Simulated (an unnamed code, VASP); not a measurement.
# Cross-check of Ge (Germanium) between VASP and the unnamed code

Aim: how closely do two programs agree when they are given the same cell, functional and k mesh? The cell is taken from a series of runs on this material, whose earlier steps may have relaxed, scaled, displaced or heated it; both programs get it as it stands.

Program: the unnamed code. Level of theory: plane waves, with VASP 6.6.1 beside it; r2SCAN. Results are calculated unless marked as measured.

### 1. Set-up

The structure is tetragonal, space group I4_1/amd (No. 141). Conventional cell: a = 3.941 Å, b = 3.941 Å, c = 5.658 Å, α = 90.00°, β = 90.00°, γ = 90.00°. Nearest to Ge lie 4 Ge at 2.43 Å.

Structure file:

```cif
data_structure
_symmetry_space_group_name_H-M 'I4_1/amd:1'
_symmetry_Int_Tables_number 141
_cell_length_a 3.9407
_cell_length_b 3.9407
_cell_length_c 5.6578
_cell_angle_alpha 90.000
_cell_angle_beta 90.000
_cell_angle_gamma 90.000
_cell_volume 87.86
loop_
_atom_site_label
_atom_site_type_symbol
_atom_site_symmetry_multiplicity
_atom_site_Wyckoff_symbol
_atom_site_fract_x
_atom_site_fract_y
_atom_site_fract_z
_atom_site_occupancy
Ge1 Ge 4 a 0.00000 0.00000 0.00000 1
```

### 2. VASP: single point, r2SCAN, pair 1

With cell and atoms fixed, the geometry can't cause a difference; cores, projectors, grids and the points listed under the comparison can.

Lines of VASP's logs that name or quote its potential files are left out.

INCAR reads:

```
SYSTEM = Ge
PREC = Accurate
ENCUT = 550
EDIFF = 1E-06
NELM = 120
ISMEAR = -1
SIGMA = 0.02
LREAL = .FALSE.
ALGO = Normal
METAGGA = R2SCAN
LASPH = .TRUE.
NBANDS = 20
LORBIT = 11
LWAVE = .FALSE.
LCHARG = .FALSE.
ISIF = 2
GGA_COMPAT = .FALSE.
EFERMI = MIDGAP
LMIXTAU = .TRUE.
```

POSCAR reads:

```
Ge
1.0
    0.0000000000      2.7864763500      2.8289100000
    2.7864763500      0.0000000000      2.8289100000
    2.7864763500      2.7864763500      0.0000000000
Ge
2
Direct
    0.0000000000      0.0000000000      0.0000000000
    0.2500000000      0.2500000000      0.2500000000
```

KPOINTS reads:

```
Automatic mesh
0
Gamma
8 8 8
0 0 0
```

PAW data sets: Ge_d (PBE family, release 64).

Launch:

```bash
$ mpirun -np 1 vasp_std
```

Numbers of over 12 decimals in the logs are rounded to 6 here.

Output:

```text
[banner, memory and clock lines left out]
running    1 mpi-ranks, on    1 nodes
 distrk:  each k-point on    1 cores,    1 groups
 distr:  one band on    1 cores,    1 groups

 POSCAR found type information on POSCAR Ge
 POSCAR found :  1 types and       2 ions
|                                                                             |
|               ----> ADVICE to this user running VASP <----                  |
|                                                                             |
|     You enforced a specific xc type in the INCAR file but a different       |
|     [... a line on the potential file left out ...]
|     I HOPE YOU KNOW WHAT YOU ARE DOING!                                     |
|                                                                             |

 LDA part: xc-table for (None), standard interpolation
 POSCAR, INCAR and KPOINTS ok, starting setup
 FFT: planning ... GRIDC
 FFT: planning ... GRID_SOFT
 FFT: planning ... GRID
 WAVECAR not read
 entering main loop
       N       E                     dE             d eps       ncg     rms          rms(c)
DAV:   1     0.167463045025E+03    0.16746E+03   -0.15575E+04  2552   0.408E+03
DAV:   2    -0.365279225920E+01   -0.17112E+03   -0.16685E+03  2360   0.633E+02
DAV:   3    -0.295259468529E+02   -0.25873E+02   -0.25692E+02  2652   0.150E+02
DAV:   4    -0.303882252394E+02   -0.86228E+00   -0.86151E+00  2696   0.322E+01
DAV:   5    -0.304029613316E+02   -0.14736E-01   -0.14736E-01  2644   0.453E+00    0.350E+00
DAV:   6    -0.277239904933E+02    0.26790E+01   -0.35329E-01  2644   0.107E+01    0.204E+00
DAV:   7    -0.280523291598E+02   -0.32834E+00   -0.33142E-01  3172   0.878E+00    0.346E-01
DAV:   8    -0.277199085983E+02    0.33242E+00   -0.10754E-01  2824   0.498E+00    0.130E-01
DAV:   9    -0.276593499691E+02    0.60559E-01   -0.31405E-02  2360   0.133E+00    0.836E-02
DAV:  10    -0.276143833847E+02    0.44967E-01   -0.33120E-02  2360   0.223E+00    0.915E-02
DAV:  11    -0.277173247528E+02   -0.10294E+00   -0.45758E-02  2360   0.137E+00    0.289E-02
DAV:  12    -0.277173683607E+02   -0.43608E-04   -0.54125E-04  2740   0.195E-01    0.229E-02
DAV:  13    -0.277173880517E+02   -0.19691E-04   -0.77172E-06  2476   0.347E-02    0.204E-02
DAV:  14    -0.277175053799E+02   -0.11733E-03   -0.18588E-04  2424   0.190E-01    0.617E-03
DAV:  15    -0.277175805976E+02   -0.75218E-04   -0.70169E-05  2444   0.740E-02    0.489E-03
DAV:  16    -0.277175788884E+02    0.17093E-05   -0.14683E-06  2144   0.124E-02    0.456E-03
DAV:  17    -0.277175806780E+02   -0.17896E-05   -0.18142E-07  1572   0.505E-03    0.549E-03
DAV:  18    -0.277175849523E+02   -0.42743E-05   -0.40336E-07  1512   0.588E-03    0.114E-03
DAV:  19    -0.277175851939E+02   -0.24159E-06   -0.52575E-08  1332   0.462E-03
   1 F= -.27717585E+02 E0= -.27717585E+02  d E =-.235211E-07
```

Hardware: 1 MPI rank of Intel Xeon Platinum 8488C (Sapphire Rapids), shared host.

From OUTCAR (step 2):

```text
ion  position               nearest neighbor table
   1  0.000  0.000  0.000-   2 2.43   2 2.43   2 2.43   2 2.43
   2  0.250  0.250  0.250-   1 2.43   1 2.43   1 2.43   1 2.43

  LATTYP: Found a body centered tetragonal cell.
 ALAT       =     3.9406726454
 C/A-ratio  =     1.4357498095

 Subroutine GETGRP returns: Found 16 space group operations
 (whereof  8 operations were pure point group operations)

The static configuration has the point symmetry D_2d.
 The point group associated with its full space group is D_4h.

 Found     59 irreducible k-points:

   k-points           NKPTS =     59   k-points in BZ     NKDIM =     59   number of bands    NBANDS=     20

   dimension x,y,z NGX =    30 NGY =   30 NGZ =   30
   dimension x,y,z NGXF=    60 NGYF=   60 NGZF=   60

   ENCUT  =  550.0 eV  40.42 Ry    6.36 a.u.   7.59  7.59  7.54*2*pi/ulx,y,z

   NELECT =      28.0000    total number of electrons

 k-points in reciprocal lattice and weights: Automatic mesh
   0.00000000  0.00000000  0.00000000       0.002
   0.12500000  0.00000000  0.00000000       0.016
   0.25000000  0.00000000  0.00000000       0.016
   0.37500000  0.00000000  0.00000000       0.016
   0.50000000  0.00000000  0.00000000       0.008
   0.12500000  0.12500000  0.00000000       0.004
   0.25000000  0.12500000  0.00000000       0.016
   0.37500000  0.12500000  0.00000000       0.016
   0.50000000  0.12500000  0.00000000       0.016
[...]
-0.37500000  0.12500000  0.50000000       0.008
  -0.25000000  0.25000000  0.50000000       0.004

 average (electrostatic) potential at core
       1 -79.1729       2 -79.1729

 E-fermi :   5.3904

 k-point     1 :       0.0000    0.0000    0.0000
  band No.  band energies     occupation
    ...
     10     -20.1326      2.00000
     11      -8.4417      2.00000
     12       5.0200      2.00000
     13       5.1485      1.99999
     14       5.1485      1.99999
     15       5.8024      0.00000
     16       7.8026      0.00000
     17       7.8026      0.00000
     18       7.8850      0.00000
     19      12.2563      0.00000
    ...

 k-point     2 :       0.1250    0.0000    0.0000
  band No.  band energies     occupation
    ...
     10     -20.1257      2.00000
     11      -8.2362      2.00000
     12       2.7884      2.00000
     13       4.6916      2.00000
     14       4.7854      2.00000
     15       6.5634      0.00000
     16       8.2984      0.00000
     17       8.3361      0.00000
     18       9.0035      0.00000
     19      13.1910      0.00000
    ...

 k-point     3 :       0.2500    0.0000    0.0000
  band No.  band energies     occupation
    ...
     10     -20.1151      2.00000
     11      -7.6390      2.00000
     12       0.2197      2.00000
     13       4.0819      2.00000
     14       4.1994      2.00000
     15       6.1501      0.00000
     16       8.9957      0.00000
     17       9.0112      0.00000
     18      11.3875      0.00000
     19      13.7552      0.00000
    ...

  Total        0.9618113      0.9618113      0.5925058      0.0000000      0.0000000      0.0000000
  in kB       35.0784655     35.0784655     21.6094323      0.0000000      0.0000000      0.0000000
  external PRESSURE =      30.5887877 kB  Pullay stress =       0.0000000 kB

  energy-cutoff  :      550.00
  volume of cell :       43.93
      direct lattice vectors                 reciprocal lattice vectors
     0.000000000  2.786476350  2.828910000    -0.179438092  0.179438092  0.176746521
     2.786476350  0.000000000  2.828910000     0.179438092 -0.179438092  0.176746521
     2.786476350  2.786476350  0.000000000     0.179438092  0.179438092 -0.176746521

 POSITION                                       TOTAL-FORCE (eV/Angst)
 -----------------------------------------------------------------------------------
      0.00000      0.00000      0.00000         0.000000      0.000000      0.000000
      1.39324      1.39324      1.41446        -0.000000     -0.000000     -0.000000
 -----------------------------------------------------------------------------------
    total drift:                                0.000000      0.000000      0.000000

  FREE ENERGIE OF THE ION-ELECTRON SYSTEM (eV)
  ---------------------------------------------------
  free  energy   TOTEN  =       -27.7175851939 eV

  energy  without entropy=      -27.7175851703  energy(sigma->0) =      -27.71758518

 total charge
# of ion       s       p       d       tot
------------------------------------------
    1        1.100   1.327  10.028  12.455
    2        1.100   1.327  10.028  12.455
--------------------------------------------------
tot          2.200   2.653  20.056  24.909

[... 3 further parts left out ...]
```

The run ends at a pressure of 3.06 GPa.

### 3. The unnamed code: single point, r2SCAN, pair 1

The unnamed code runs on its PAW soft_1 files.

The same cell, functional, mesh and smearing now go to the unnamed code, which takes its cutoff from its data sets.

input.yaml reads:

```yaml
crystal:
  lattice:
    - [0.0, 2.78647635, 2.82891]
    - [2.78647635, 0.0, 2.82891]
    - [2.78647635, 2.78647635, 0.0]
  atoms:
    - { symbol: Ge, position: [0.0, 0.0, 0.0] }
    - { symbol: Ge, position: [0.25, 0.25, 0.25] }
kpoints:
  mp_grid: { grid: [8, 8, 8] }
  band_path:
    path:
      - [0.0, 0.0, 0.0]
      - [0.5, 0.0, 0.5]
      - [0.625, 0.25, 0.625]
      - [0.375, 0.375, 0.75]
      - [0.5, 0.5, 0.5]
      - [0.5, 0.25, 0.75]
    npoints: 1
hamiltonian:
  xc: r2scan
  pseudopotentials: { kind: paw, paw: { folder: soft_1 } }
scf:
  occupations: { method: fermi_dirac, width: 0.02 }
  n_extra_bands: 4
output:
  eigenvalues: true
  forces: true
  stress: true
```

Launch:

```bash
$ dft run input.yaml --threads 3 --pin off --max-ram 92160MiB --backend cuda --events-out ev --progress --plain --runs-dir out --devices 1 --max-vram 13GiB
```

Output:

```text
scf.n_extra_bands = 4 over 14 filled bands (N_el = 28.0): the run solves 18 bands
GPUs: using 1 of 1 available (devices: 1).
Engine: dft, x86_64-unknown-linux-gnu
Pseudopotentials: kind: paw
Pseudopotential: Ge, paw, valence charge 14, recommended cutoff 500 eV (meta_gga), soft_1/Ge.paw
Functional definition: r2SCAN
  parameter k0 = 0.174
  parameter k1 = 0.065
  parameter a1 = 4.9479
  exchange = r2scan_x(k0 = k0, k1 = k1, a1 = a1)
  correlation = r2scan_c
device memory: the entry about to start is reckoned to put 2.0 GiB on a device that reports 52.1 GiB free (of which the cap on the GPU budget leaves the run 13.0 GiB)
GPU FFT provider: cuFFT
GPU libraries: cuBLAS 13.8.2, cuFFT 12.4.0, cuSOLVER 12.3.4
Crystal: 2 atoms, lattice volume = 43.930 Å³
Basis set: ecut = 500 eV, 1107 PW (Γ), exchange–correlation on 120×120×120 points (64 copies of the dense FFT grid, shifted against one another)
Bands: 18, of which v1, the nominal top of the filled ones, is band 14 counted from 1 (13 counted from 0)
Symmetry: 16 space group operations
Space group: I41/amd (ITA 141), of the structure as read, at distance tolerance 3.5e-5 Å
k-points: 59 of 512
Non-local potential: Ge, projectors of the file, l = 0: 2, l = 1: 2, l = 2: 3, l = 3: 1
PAW form: soft (Blöchl's): semilocal exchange-correlation on the pseudo side does not see the compensation charge
PAW frozen core: Ge, regenerated for the run's functional (the file was generated under x = pbe(κ = 0.804, μ = 0.219515), c = pbe(β = 0.066725))
PAW one-centre angular grid: Ge, 590 points (default); XC on 160 Gauss nodes
Initial density: superposition of atomic densities (chi_scale 0.1, normalization cell)
Initial wavefunctions: pseudopotential atomic-orbital guess
GPU buffer pool allocated for 27000 grid points (all kernels)
GPU transforms: local potential and band sums: pruned to the plane-wave sphere, on 30×30×30
Functional: x = r2scan, c = r2scan; τ floored in thin density (d = 2e-4 eV/Å³)
iter 1 solved again at ethr=1.79e-3 eV; its pass at ethr=3.10e-3 eV (dr2=5.02e-1 eV) is discarded
SCF iter   1: F=—  HF=-8605.727604 eV  |F-HF|=—  |Δ(HF+E_count)|=         —  Δρ=3.91e-2  dr2=5.07e-1  dr2_τ=5.37e-3  ethr=1.79e-3  ⟨swp⟩=1.0  Hψ=6480  notcnv=0
preconditioner: auto → none  [insulator: Δε(μ)=0.407 eV  Ē_g=24.494 eV  σ=0.020 eV  W_gap=1.00  n_scr=14 (ndim 8)  ℏωp=29.6 eV  f_vac=0.000  D(μ)=0.00/eV (n_scr^D=0)  ε∞_Penn≈2.5]
SCF iter   2: F=—  HF=-8605.773993 eV  |F-HF|=—  |Δ(HF+E_count)|=   4.64e-2  Δρ=1.98e-2  dr2=1.07e-1  dr2_τ=7.06e-4  ethr=1.79e-3  ⟨swp⟩=2.0  Hψ=1298  notcnv=0
SCF iter   3: F=—  HF=-8605.806870 eV  |F-HF|=—  |Δ(HF+E_count)|=   3.29e-2  Δρ=3.09e-3  dr2=1.69e-3  dr2_τ=3.47e-5  ethr=3.82e-4  ⟨swp⟩=3.1  Hψ=2128  notcnv=0
SCF iter   4: F=—  HF=-8605.805274 eV  |F-HF|=—  |Δ(HF+E_count)|=   1.60e-3  Δρ=6.57e-4  dr2=7.27e-5  dr2_τ=9.99e-7  ethr=6.02e-6  ⟨swp⟩=2.0  Hψ=2125  notcnv=0
SCF iter   5: F=—  HF=-8605.805321 eV  |F-HF|=—  |Δ(HF+E_count)|=   4.67e-5  Δρ=1.35e-4  dr2=3.06e-6  dr2_τ=5.17e-8  ethr=2.60e-7  ⟨swp⟩=2.0  Hψ=1888  notcnv=0
SCF iter   6: F=-8605.805322 eV  HF=-8605.805322 eV  |F-HF|=5.99e-9  |Δ(HF+E_count)|=   1.11e-6  Δρ=4.55e-6  dr2=2.73e-9  dr2_τ=1.05e-10  ethr=3.57e-10  ⟨swp⟩=3.9  Hψ=4965  notcnv=0
SCF 1 converged in 6 iterations: F = -8605.805322 eV  dr2 = 2.73e-9
  greatest PAW one-centre occupation: 0.998 electrons in one spin orbital (limit 2), on the Ge atom at site 1 (counted from 0), in its partial waves of l = 2
device memory: the entry about to start is reckoned to put 1.2 GiB on a device that reports 59.1 GiB free (of which the cap on the GPU budget leaves the run 13.0 GiB)
NSCF: frozen V_eff on 6 k-points
SCF converged after 6 iterations
Free energy (F): -8605.805322 eV
Harris-Foulkes:  -8605.805322 eV  (|F-HF|=5.99e-9)
Internal energy: -8605.805322 eV  (E = F + TS)
E sigma→0 (E₀):  -8605.805322 eV
Entropy (-TS):   -0.000000 eV (-0.000 meV/atom)
Fermi energy:    9.053388 eV
--- Per-component energies (eV) ---
  E_band       = -308.966604
  E_kinetic    = 186.003970
  E_local      = -4458.764340  (includes V_loc(G=0)·N_el)
  E_nonlocal   = 437.190031
  E_hartree    = 2131.675471
  E_xc         = -132.276621
  E_vxc        = -137.378826  (∫ρ·V_xc dr)
  E_paw        = -4053.021087  (= ΣΔE_a)
  E_vpaw       = -606.532218  (= ΣTr[D̂ρ^β])
  E_aug_tail   = -0.000009  (compensation charges beyond the density's cutoff)
  E_vtau       = 7.163515  (kinetic-family band-sum trace: ∫τ·v_τ [+ j·A + Jᵃ·Aᵃ] dr)
  E_ewald      = -2714.441214
  E_core_change = -2.171521  (= ΣΔE_core)
  E_smearing   = -0.000000  (= −TS)
  E_closure    = 0.000000  (closes the sum)
  Σ components = -8605.805322   (vs F -8605.805322, Δ=0.00e0)
--- Forces (eV/Å), atoms counted from 1 ---
  atom   1  Ge     0.00000000     0.00000000     0.00000000
  atom   2  Ge     0.00000000     0.00000000     0.00000000
  max |Σ_I F_I| component: 0.00e0 eV/Å
--- Stress (GPa, compression-positive) ---
        3.404744       0.000000       0.000000
        0.000000       3.404744       0.000000
        0.000000       0.000000       2.074655
  P = ⅓ Tr σ = 2.9614 GPa (29.614 kbar)
--- Band table (eV; the first three rows and the last of 59) ---
  k-point 0: bands = [... 10 lower, -4.7810, 8.6710, 8.7998, 8.7998, 9.4945, 11.4684, 11.4684, 11.5506]
  k-point 1: bands = [... 10 lower, -4.5755, 6.4505, 8.3440, 8.4381, 10.2430, 11.9631, 12.0008, 12.6715]
  k-point 2: bands = [... 10 lower, -3.9784, 3.8804, 7.7355, 7.8533, 9.8266, 12.6586, 12.6743, 15.0615]
  k-point 58: bands = [... 10 lower, -0.6275, -0.6275, 5.4979, 5.4979, 9.7937, 9.7937, 19.1421, 19.1421]
```

The job ended after 9.4 s (1 × NVIDIA H100 80GB HBM3 (shared by up to 6 runs) with 3 threads of AMD EPYC 7R13 (Zen 3), shared host; peak memory 0.92 GiB).

In the SCF lines HF is the Harris–Foulkes energy and dr2 the Hartree energy of the density residual, in eV; the loop may stop once dr2 is under the threshold and the program's other checks hold. Hψ counts applications of the Hamiltonian.

(Continued in part 2 of 2.)

[Lines on the potential files, build, host, timing and source positions are cut from VASP's logs without a mark.]

[Logs are printed without paths, hosts, clocks, repeated set-up lines and the standing remarks that a program may print on its own settings, such as how far it seeks lower states.]

[Hosts, paths, dates, database ids (printed as entryN), source tags and the programs' standing remarks are cut or masked in the printed files.]

[VASP runs that did not converge can be left out without a line of their own.]
